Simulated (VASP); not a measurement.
# CaClF (P4/nmm) in VASP: further runs

Runs on CaClF. Level: r2SCAN. Tasks: single point.

Everything below comes from runs of VASP 6.6.1. Logs are shortened: lines on timing, memory, paths and dates and some standing lists are left out, and cuts for length are marked.

## 1. Starting point

The structure is tetragonal, space group P4/nmm (No. 129). The conventional cell has a = 3.907 Å, b = 3.907 Å, c = 6.957 Å, α = 90.00°, β = 90.00°, γ = 90.00°. Ca (site symmetry 4mm) has 4 F at 2.37 Å as nearest neighbours. Around Cl (site symmetry 4mm) lie 5 Ca at 2.98 to 3.15 Å and 4 F at 3.14 Å and 4 Cl at 3.43 Å. Around F (site symmetry -4m2) lie 4 Ca at 2.37 Å.

## 2. Single point, r2SCAN

File POSCAR:

```
CaClF
1.0
    3.9073988795      0.0000000000      0.0000000000
    0.0000000000      3.9073988795      0.0000000000
    0.0000000000      0.0000000000      6.9572141782
Ca Cl F
2 2 2
Direct
    0.5000000000      0.0000000000      0.1930368902
    0.0000000000      0.5000000000      0.8069631098
    0.5000000000      0.0000000000      0.6458072041
    0.0000000000      0.5000000000      0.3541927959
    0.0000000000      0.0000000000      0.0000000000
    0.5000000000      0.5000000000      0.0000000000
```

File INCAR.step1:

```
PREC = Accurate
ENCUT = 520
ISMEAR = 0
SIGMA = 0.02
LREAL = False
LASPH = True
NELM = 100
NBANDS = 33
GGA = PE
ALGO = Normal
EDIFF = 1E-4
LWAVE = True
LCHARG = False
```

File INCAR.step2:

```
PREC = Accurate
ENCUT = 520
EDIFF = 1E-7
ISMEAR = 0
SIGMA = 0.02
LREAL = False
LASPH = True
NELM = 100
ALGO = Normal
ISIF = 2
LWAVE = False
LCHARG = False
METAGGA = R2SCAN
LMIXTAU = True
NBANDS = 33
ISTART = 1
```

File KPOINTS:

```
Automatic mesh
0
Gamma
  6 6 4
```

Potentials or basis: VASP PAW PBE potentials, release 64 (Ca_sv, Cl, F).

Launch:

```console
> cat potpaw_PBE.64/Ca_sv/POTCAR potpaw_PBE.64/Cl/POTCAR potpaw_PBE.64/F/POTCAR > POTCAR
> cp INCAR.step1 INCAR
> mpirun -np 1 vasp_std > vasp.out
> cp INCAR.step2 INCAR
> mpirun -np 1 vasp_std > vasp.out
```

OUTCAR:

```text
PREC = Accurate
   ENCUT = 520
   EDIFF = 1E-7
   ISMEAR = 0
   LREAL = False
   LASPH = True
   NELM = 100
   ISIF = 2
   METAGGA = R2SCAN
   ISTART = 1

 ion  position               nearest neighbor table
   1  0.500  0.000  0.193-   5 2.37   6 2.37   6 2.37   5 2.37
   2  0.000  0.500  0.807-   5 2.37   6 2.37   5 2.37   6 2.37
   3  0.500  0.000  0.646-
   4  0.000  0.500  0.354-
   5  0.000  0.000  0.000-   1 2.37   2 2.37   2 2.37   1 2.37
   6  0.500  0.500  0.000-   1 2.37   2 2.37   1 2.37   2 2.37

  LATTYP: Found a simple tetragonal cell.
 ALAT       =     3.9073988795
 C/A-ratio  =     1.7805231543

  Lattice vectors:

 A1 = (   3.9073988795,   0.0000000000,   0.0000000000)
 A2 = (   0.0000000000,   3.9073988795,   0.0000000000)
 A3 = (   0.0000000000,   0.0000000000,   6.9572141782)

Analysis of symmetry for initial positions (statically):
=====================================================================
 Subroutine PRICEL returns:
 Original cell was already a primitive cell.

 Routine SETGRP: Setting up the symmetry group for a
 simple tetragonal supercell.

 Subroutine GETGRP returns: Found 16 space group operations
 (whereof  8 operations were pure point group operations)
 out of a pool of 16 trial point group operations.

The static configuration has the point symmetry D_2d.
 The point group associated with its full space group is D_4h.

Analysis of symmetry for dynamics (positions and initial velocities):
=====================================================================
 Subroutine PRICEL returns:
 Original cell was already a primitive cell.

 Routine SETGRP: Setting up the symmetry group for a
 simple tetragonal supercell.

 Subroutine GETGRP returns: Found 16 space group operations
 (whereof  8 operations were pure point group operations)
 out of a pool of 16 trial point group operations.

The dynamic configuration has the point symmetry D_2d.
 The point group associated with its full space group is D_4h.

 Subroutine INISYM returns: Found 16 space group operations
 (whereof  8 operations are pure point group operations),
 and found     1 'primitive' translations

----------------------------------------------------------------------------------------

                                     Primitive cell

  volume of cell :     106.2211

  direct lattice vectors                    reciprocal lattice vectors
     3.907398880  0.000000000  0.000000000     0.255924729  0.000000000  0.000000000
     0.000000000  3.907398880  0.000000000     0.000000000  0.255924729  0.000000000
     0.000000000  0.000000000  6.957214178     0.000000000  0.000000000  0.143735693

  length of vectors
     3.907398880  3.907398880  6.957214178     0.255924729  0.255924729  0.143735693

  position of ions in fractional coordinates (direct lattice)
     0.500000000  0.000000000  0.193036890
     0.000000000  0.500000000  0.806963110
     0.500000000  0.000000000  0.645807204
     0.000000000  0.500000000  0.354192796
     0.000000000  0.000000000  0.000000000
     0.500000000  0.500000000  0.000000000

  ion indices of the primitive-cell ions
   primitive index   ion index
                 1           1
                 2           2
                 3           3
                 4           4
                 5           5
                 6           6

----------------------------------------------------------------------------------------

 KPOINTS: Automatic mesh

Automatic generation of k-mesh.
 Grid dimensions read from file:
 generate k-points for:    6    6    4

 Generating k-lattice:

  Cartesian coordinates                     Fractional coordinates (reciprocal lattice)
     0.042654122  0.000000000  0.000000000     0.166666667  0.000000000  0.000000000
     0.000000000  0.042654122  0.000000000     0.000000000  0.166666667  0.000000000
     0.000000000  0.000000000  0.035933923     0.000000000  0.000000000  0.250000000

  Length of vectors
     0.042654122  0.042654122  0.035933923

  Shift w.r.t. Gamma in fractional coordinates (k-lattice)
     0.000000000  0.000000000  0.000000000

 Subroutine IBZKPT returns following result:
 ===========================================

 Found     30 irreducible k-points:

 Following reciprocal coordinates:
            Coordinates               Weight
  0.000000  0.000000  0.000000      1.000000
  0.166667  0.000000  0.000000      4.000000
  0.333333  0.000000  0.000000      4.000000
  0.500000  0.000000  0.000000      2.000000
  0.166667  0.166667  0.000000      4.000000
  0.333333  0.166667  0.000000      8.000000
[... 16 lines left out ...]
  0.333333  0.000000  0.500000      4.000000
  0.500000  0.000000  0.500000      2.000000
 [... further k-points ...]
   k-points           NKPTS =     30   k-points in BZ     NKDIM =     30   number of bands    NBANDS=     33
   number of dos      NEDOS =    301   number of ions     NIONS =      6
   total plane-waves  NPLWV =  48600
   dimension x,y,z NGX =    30 NGY =   30 NGZ =   54
   dimension x,y,z NGXF=    60 NGYF=   60 NGZF=  108
   ions per type =               2   2   2
   NGX,Y,Z   is equivalent  to a cutoff of  12.76, 12.76, 12.90 a.u.
   NGXF,Y,Z  is equivalent  to a cutoff of  25.53, 25.53, 25.81 a.u.
 SYSTEM =  unknown system
   PREC   = accura    normal or accurate (medium, high low for compatibility)
   ISTART =      1    job   : 0-new  1-cont  2-samecut
   ICHARG =      0    charge: 1-file 2-atom 10-const
   ISPIN  =      1    spin polarized calculation?
   LNONCOLLINEAR =      F non collinear calculations
   LSORBIT =      F    spin-orbit coupling
   LASPH  =      T    aspherical Exc in radial PAW
   ENCUT  =  520.0 eV  38.22 Ry    6.18 a.u.   7.27  7.27 12.94*2*pi/ulx,y,z
   NELM   =    100;   NELMIN=  2; NELMDL=  0     # of ELM steps
   EDIFF  = 0.1E-06   stopping-criterion for ELM
   LREAL  =      F    real-space projection
   EDIFFG = 0.1E-05   stopping-criterion for IOM
   NSW    =      0    number of steps for IOM
   IBRION =     -1    ionic relax: 0-MD 1-quasi-New 2-CG
   NFREE  =      0    steps in history (QN), initial steepest desc. (CG)
   ISIF   =      2    stress and relaxation
   ISYM   =      2    0-nonsym 1-usesym 2-fastsym
   POTIM  = 0.5000    time-step for ionic-motion
   TEBEG  =    0.0;   TEEND  =   0.0 temperature during run
   PSTRESS=    0.0 pullay stress
   NELECT =      48.0000    total number of electrons
   NUPDOWN=      -1.0000    fix difference up-down
   EMIN   =  10.00;   EMAX   =-10.00  energy-range for DOS
   EFERMI =   0.00;   METHOD = LEGACY
   ISMEAR =     0;   SIGMA  =   0.02  broadening in eV -4-tet -1-fermi 0-gaus
   EFERMI_NEDOS =   21; number of points for ismear=-14 and -15
   IALGO  =     38    algorithm
   IMIX   =      4    mixing-type and parameters
     AMIX     =   0.40;   BMIX     =  1.00
     AMIX_MAG =   1.60;   BMIX_MAG =  1.00
  volume/ion in A,a.u.               =      17.70       119.47
  Fermi-wavevector in a.u.,A,eV,Ry     =   1.256276  2.374017 21.473104  1.578229
  Thomas-Fermi vector in A             =   2.389992
   LORBIT       =      0    0 simple, 1 ext, 2 COOP (PROOUT), +10 PAW based schemes
   METAGGA = R2SCAN    functional components
   LHFCALC =     F    Hartree Fock is set to
   AEXX    =    0.0000 exact exchange contribution
   IVDW    =     0    specifies the selected vdW correction
   LEPSILON=     F    determine dielectric tensor
   LRPA    =     F    only Hartree local field effects (RPA)
 non-spin polarized calculation
 Gauss-broadening in eV      SIGMA  =   0.02
  energy-cutoff  :      520.00
  volume of cell :      106.22
 maximum number of plane-waves:      2900
 NGX is ok and might be reduce to    30
   NGX = 15   NGY = 15   NGZ = 25

 number of electron      48.0000008 magnetization

 Free energy of the ion-electron system (eV)
  ---------------------------------------------------
  ext. energy  EPLUGINS =         0.00000000
  ---------------------------------------------------
  free energy    TOTEN  =       -53.38788080 eV

  energy without entropy =      -53.38788080  energy(sigma->0) =      -53.38788080

 E-fermi :   0.8062     XC(G=0): -10.0800

 val. band max:        0.6605429339   @ k =   0.1667   0.1667   0.0000
 cond. band min:       6.9567729724   @ k =   0.0000   0.0000   0.0000
 fundamental gap:      6.2962300386
 Fermi energy:         0.8062325149

 k-point     1 :       0.0000    0.0000    0.0000
  band No.  band energies     occupation
      1     -38.8324      2.00000
      2     -38.8115      2.00000
      3     -22.1779      2.00000
      4     -21.4633      2.00000
      5     -18.9439      2.00000
      6     -18.9439      2.00000
[... 25 lines left out ...]
     32       9.6294      0.00000
     33       9.6295      0.00000

 k-point     2 :       0.1667    0.0000    0.0000
  band No.  band energies     occupation
      1     -38.8292      2.00000
      2     -38.8110      2.00000
      3     -22.1550      2.00000
      4     -21.5466      2.00000
      5     -18.9378      2.00000
      6     -18.9290      2.00000
[... 25 lines left out ...]
     32       9.0969      0.00000
     33       9.5382      0.00000

 k-point     3 :       0.3333    0.0000    0.0000
  band No.  band energies     occupation
      1     -38.8217      2.00000
      2     -38.8112      2.00000
      3     -22.0795      2.00000
      4     -21.7393      2.00000
      5     -18.9632      2.00000
      6     -18.9231      2.00000
[... 25 lines left out ...]
     32       9.2450      0.00000
     33       9.3263      0.00000

 k-point     4 :       0.5000    0.0000    0.0000
  band No.  band energies     occupation
      1     -38.8147      2.00000
      2     -38.8147      2.00000
      3     -21.9377      2.00000
      4     -21.9377      2.00000
      5     -18.9497      2.00000
      6     -18.9497      2.00000
[... 673 lines left out ...]
     32       9.1632      0.00000
     33       9.8062      0.00000

 k-point    23 :       0.3333    0.0000    0.5000
  band No.  band energies     occupation
      1     -38.8216      2.00000
      2     -38.8114      2.00000
      3     -22.0801      2.00000
      4     -21.7394      2.00000
      5     -18.9493      2.00000
      6     -18.9237      2.00000
[... 25 lines left out ...]
     32       9.2910      0.00000
     33       9.2919      0.00000

 k-point    24 :       0.5000    0.0000    0.5000
  band No.  band energies     occupation
      1     -38.8147      2.00000
      2     -38.8147      2.00000
      3     -21.9385      2.00000
      4     -21.9385      2.00000
      5     -18.9381      2.00000
      6     -18.9381      2.00000
[... 25 lines left out ...]
     32       9.2599      0.00000
     33       9.4136      0.00000

 [... further k-points ...]
[... 5 lines left out ...]
  --------------------------------------------------------------------------------------
  -------------------------------------------------------------------------------------
  Total       -1.2128272     -1.2128272     -1.2232372      0.0000000      0.0000000     -0.0000000
  in kB      -18.2935781    -18.2935781    -18.4505950      0.0000000      0.0000000     -0.0000000
  external PRESSURE =     -18.3459170 kB  Pullay stress =       0.0000000 kB

 VOLUME and BASIS-vectors are now :
 -----------------------------------------------------------------------------
  energy-cutoff  :      520.00
  volume of cell :      106.22
      direct lattice vectors                 reciprocal lattice vectors
     3.907398880  0.000000000  0.000000000     0.255924729  0.000000000  0.000000000
     0.000000000  3.907398880  0.000000000     0.000000000  0.255924729  0.000000000
     0.000000000  0.000000000  6.957214178     0.000000000  0.000000000  0.143735693

 POSITION                                       TOTAL-FORCE (eV/Angst)
 -----------------------------------------------------------------------------------
      1.95370      0.00000      1.34300        -0.000000      0.000000     -0.043002
      0.00000      1.95370      5.61422         0.000000      0.000000      0.043002
      1.95370      0.00000      4.49302         0.000000      0.000000      0.069780
      0.00000      1.95370      2.46420         0.000000      0.000000     -0.069780
      0.00000      0.00000      0.00000         0.000000     -0.000000      0.000000
      1.95370      1.95370      0.00000        -0.000000      0.000000      0.000000
 -----------------------------------------------------------------------------------
    total drift:                                0.000000      0.000000     -0.000000

  FREE ENERGIE OF THE ION-ELECTRON SYSTEM (eV)
  ---------------------------------------------------
  free  energy   TOTEN  =       -53.3878808015 eV

  energy  without entropy=      -53.3878808015  energy(sigma->0) =      -53.38788080
```

Wall time 5.7 min (1 thread of Intel Xeon Platinum 8259CL at 2.50GHz (Skylake/Cascade Lake), shared host); peak memory 0.27 GiB.

Results:

* Free energy: -53.3879 eV
* Pressure: -1.8 GPa
* Largest force: 0.070 eV/Å
* Band gap on the k mesh: 6.30 eV, indirect (least direct gap 6.31 eV)

Forces in eV/Å, atoms in the order of the input:
```
Ca   0.000  0.000 -0.043
Ca   0.000  0.000  0.043
Cl   0.000  0.000  0.070
Cl   0.000  0.000 -0.070
F    0.000  0.000  0.000
F    0.000  0.000  0.000
```

Caveat: the PAW data sets were made with another functional, which shifts forces and pressure a little.

[end of part 1 of 2]
